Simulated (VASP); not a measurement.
# Li2CrF4 (I4/mmm) in VASP: single point with PBE

Aim: the single point of Li2CrF4 with PBE.

All numbers are computed with VASP 6.6.1; they aren't measurements. Logs are shortened: lines on timing, memory, paths and dates and some standing lists are left out, and cuts for length are marked.

**1. The cell of the first run**

It takes space group I4/mmm (No. 139, tetragonal). Conventional cell: a = 3.862 Å, b = 3.862 Å, c = 13.527 Å, α = 90.00°, β = 90.00°, γ = 90.00°. Li (site symmetry 4mm) has 4 F at 1.94 Å within 2.6 Å. Cr (site symmetry 4/mmm) has 4 F at 1.93 Å within 2.6 Å. Within 2.6 Å of F (site symmetry mmm) lie 2 Cr at 1.93 Å. F (site symmetry -4m2) has 4 Li at 1.94 Å within 2.6 Å.

The cell was built from a structure type or drawn by symmetry, and may not be a known phase.

**2. Single point, PBE, collinear spin, ferromagnetic start**

Input file INCAR:

```
SYSTEM = Li2CrF4
PREC = Accurate ; ENCUT = 750
EDIFF = 1E-6 ; ISMEAR = 0
SIGMA = 0.1 ; LREAL = .False.
LASPH = .True. ; NELM = 200
ALGO = Normal ; ISIF = 2
LWAVE = .False. ; LCHARG = .False.
ISPIN = 2 ; MAGMOM = 0 0 3.22 0 0 0 0
LORBIT = 11 ; LMAXMIX = 4
GGA = PE ; NBANDS = 36
GGA_COMPAT = .False.
```

Input file KPOINTS:

```
Automatic mesh
0
Gamma
  6 6 6
  0 0 0
```

Input file POSCAR:

```
Li2CrF4
1.0
   -1.9307894047      1.9307894047      6.7636578893
    1.9307894047     -1.9307894047      6.7636578893
    1.9307894047      1.9307894047     -6.7636578893
Li Cr F
2 1 4
Direct
    0.2621411338      0.2621411338      0.0000000000
    0.7378588662      0.7378588662      0.0000000000
    0.0000000000      0.0000000000      0.0000000000
    0.5000000000      0.0000000000      0.5000000000
    0.7500000000      0.2500000000      0.5000000000
    0.0000000000      0.5000000000      0.5000000000
    0.2500000000      0.7500000000      0.5000000000
```

Potentials or basis: VASP PAW PBE potentials, release 64 (Li_sv, Cr_pv, F).

Launch:

```bash
$ cat potpaw_PBE.64/Li_sv/POTCAR potpaw_PBE.64/Cr_pv/POTCAR potpaw_PBE.64/F/POTCAR > POTCAR
$ mpirun -np 1 vasp_std > vasp.out
```

OUTCAR:

```text
SYSTEM = Li2CrF4
   PREC = Accurate
   ENCUT = 750
   EDIFF = 1E-6
   ISMEAR = 0
   LREAL = .False.
   LASPH = .True.
   NELM = 200
   ISIF = 2
   ISPIN = 2
   LORBIT = 11
   GGA = PE

 ion  position               nearest neighbor table
   1  0.262  0.262  0.000-   5 1.94   7 1.94   7 1.94   5 1.94
   2  0.738  0.738  0.000-   7 1.94   5 1.94   5 1.94   7 1.94
   3  0.000  0.000  0.000-   4 1.93   6 1.93   6 1.93   4 1.93
   4  0.500  0.000  0.500-   3 1.93   3 1.93
   5  0.750  0.250  0.500-   1 1.94   2 1.94   1 1.94   2 1.94
   6  0.000  0.500  0.500-   3 1.93   3 1.93
   7  0.250  0.750  0.500-   1 1.94   2 1.94   1 1.94   2 1.94

  LATTYP: Found a body centered tetragonal cell.
 ALAT       =     3.8615788094
 C/A-ratio  =     3.5030531413

  Lattice vectors:

 A1 = (  -1.9307894047,   1.9307894047,   6.7636578893)
 A2 = (   1.9307894047,  -1.9307894047,   6.7636578893)
 A3 = (   1.9307894047,   1.9307894047,  -6.7636578893)

Analysis of symmetry for initial positions (statically):
=====================================================================
 Subroutine PRICEL returns:
 Original cell was already a primitive cell.

 Routine SETGRP: Setting up the symmetry group for a
 body centered tetragonal supercell.

 Subroutine GETGRP returns: Found 16 space group operations
 (whereof 16 operations were pure point group operations)
 out of a pool of 16 trial point group operations.

The static configuration has the point symmetry D_4h.

Analysis of symmetry for dynamics (positions and initial velocities):
=====================================================================
 Subroutine PRICEL returns:
 Original cell was already a primitive cell.

 Routine SETGRP: Setting up the symmetry group for a
 body centered tetragonal supercell.

 Subroutine GETGRP returns: Found 16 space group operations
 (whereof 16 operations were pure point group operations)
 out of a pool of 16 trial point group operations.

The dynamic configuration has the point symmetry D_4h.

Analysis of structural, dynamic, and magnetic symmetry:
=====================================================================
 Subroutine PRICEL returns:
 Original cell was already a primitive cell.

 Routine SETGRP: Setting up the symmetry group for a
 body centered tetragonal supercell.

 Subroutine GETGRP returns: Found 16 space group operations
 (whereof 16 operations were pure point group operations)
[... 150 lines left out ...]

 number of electron      45.9999996 magnetization       4.0013103

 Free energy of the ion-electron system (eV)
  ---------------------------------------------------
  ext. energy  EPLUGINS =         0.00000000
  ---------------------------------------------------
  free energy    TOTEN  =       -38.37092017 eV

  energy without entropy =      -38.37091618  energy(sigma->0) =      -38.37091817

 E-fermi :   1.2852     XC(G=0):  -8.0283

 val. band max:        1.0408150434   @ k =   0.3333   0.3333   0.1667
 cond. band min:       1.5294699903   @ k =   0.5000   0.5000   0.5000
 fundamental gap:      0.4886549470
 Fermi energy:         1.2852117047

 spin component 1

 k-point     1 :       0.0000    0.0000    0.0000
  band No.  band energies     occupation
      1     -43.7209      1.00000
      2     -43.6674      1.00000
      3     -43.2626      1.00000
      4     -43.2624      1.00000
      5     -43.0164      1.00000
      6     -23.5464      1.00000
[... 901 lines left out ...]
     34      12.4097      0.00000
     35      12.6364      0.00000

 [... further k-points ...]

 spin component 2

 k-point     1 :       0.0000    0.0000    0.0000
  band No.  band energies     occupation
      1     -43.7203      1.00000
      2     -43.6667      1.00000
      3     -39.8333      1.00000
      4     -39.8333      1.00000
      5     -38.9592      1.00000
      6     -23.4554      1.00000
[... 901 lines left out ...]
     34      12.8561      0.00000
     35      13.0896      0.00000

 [... further k-points ...]

 [bands above 35 left out]

------------------------ aborting loop because EDIFF is reached ----------------------------------------

  FORCE on cell =-STRESS in cart. coord.  units (eV):
  Direction    XX          YY          ZZ          XY          YZ          ZX
  --------------------------------------------------------------------------------------
  -------------------------------------------------------------------------------------
  Total        0.0595819      0.0595819      0.1911425      0.0000000      0.0000000      0.0000000
  in kB        0.9464846      0.9464846      3.0363818      0.0000000      0.0000000      0.0000000
  external PRESSURE =       1.6431170 kB  Pullay stress =       0.0000000 kB

 VOLUME and BASIS-vectors are now :
 -----------------------------------------------------------------------------
  energy-cutoff  :      750.00
  volume of cell :      100.86
      direct lattice vectors                 reciprocal lattice vectors
    -1.930789405  1.930789405  6.763657889     0.000000000  0.258961438  0.073924496
     1.930789405 -1.930789405  6.763657889     0.258961438  0.000000000  0.073924496
     1.930789405  1.930789405 -6.763657889     0.258961438  0.258961438  0.000000000

 POSITION                                       TOTAL-FORCE (eV/Angst)
 -----------------------------------------------------------------------------------
      0.00000      0.00000      3.54607         0.000000      0.000000      0.005107
      0.00000      0.00000      9.98125         0.000000      0.000000     -0.005107
      0.00000      0.00000      0.00000        -0.000000     -0.000000     -0.000000
      0.00000      1.93079      0.00000        -0.000000     -0.000000     -0.000000
      0.00000      1.93079      3.38183        -0.000000     -0.000000      0.000000
      1.93079      0.00000      0.00000        -0.000000     -0.000000     -0.000000
      1.93079      0.00000      3.38183        -0.000000     -0.000000      0.000000
 -----------------------------------------------------------------------------------
    total drift:                                0.000000      0.000000     -0.000000

  FREE ENERGIE OF THE ION-ELECTRON SYSTEM (eV)
  ---------------------------------------------------
  free  energy   TOTEN  =       -38.3709201710 eV

  energy  without entropy=      -38.3709161780  energy(sigma->0) =      -38.37091817

 total charge

# of ion       s       p       d       tot
------------------------------------------
    1        2.017   0.047   0.000   2.063
    2        2.017   0.047   0.000   2.063
    3        0.223   6.192   4.122  10.536
    4        1.726   4.391   0.000   6.118
    5        1.724   4.395   0.000   6.119
    6        1.726   4.391   0.000   6.118
    7        1.724   4.395   0.000   6.119
--------------------------------------------------
tot         11.157  23.857   4.122  39.136

 magnetization (x)

# of ion       s       p       d       tot
------------------------------------------
    1        0.000   0.000   0.000   0.000
    2        0.000   0.000   0.000   0.000
    3        0.073   0.017   3.503   3.592
    4       -0.001   0.030   0.000   0.029
    5        0.000   0.006   0.000   0.006
    6       -0.001   0.030   0.000   0.029
    7        0.000   0.006   0.000   0.006
--------------------------------------------------
tot          0.071   0.089   3.503   3.663
```

stdout:

```text
POSCAR found type information on POSCAR LiCrF
 POSCAR found :  3 types and       7 ions
 scaLAPACK will be used
 LDA part: xc-table for (Slater+PW92), standard interpolation
 POSCAR, INCAR and KPOINTS ok, starting setup
 FFT: planning ... GRIDC
 FFT: planning ... GRID_SOFT
 FFT: planning ... GRID
 WAVECAR not read
 entering main loop
```

It took 42 min on 1 thread of Intel Xeon 8259CL, shared host; peak memory 1.1 GiB.

What came out:

```yaml
Free_energy: -38.3709 eV
Pressure: 0.2 GPa
Largest_force: 0.005 eV/Å
Band_gap_on_the_k_mesh: 0.49 eV (least direct gap 1.51 eV)
Net_moment: 4.00 μB per cell
Site_moments: Li +0.00; Cr +3.59; F +0.03, +0.01 (each value once) μB
Valence_electrons_inside_the_program's_atomic_spheres: Li 2.06; Cr 10.54; F 6.12
```

Forces on the atoms (eV/Å):
```
Li   0.000  0.000  0.005
Li   0.000  0.000 -0.005
Cr   0.000  0.000  0.000
F    0.000  0.000  0.000
F    0.000  0.000  0.000
F    0.000  0.000  0.000
F    0.000  0.000  0.000
```

Stress tensor (GPa, compression positive):
```
0.09 0.00 0.00
0.00 0.09 0.00
0.00 0.00 0.30
```

Caveat: a cell with one magnetic atom can't hold antiferromagnetic order, which such compounds often take. A k mesh can miss the band edges.
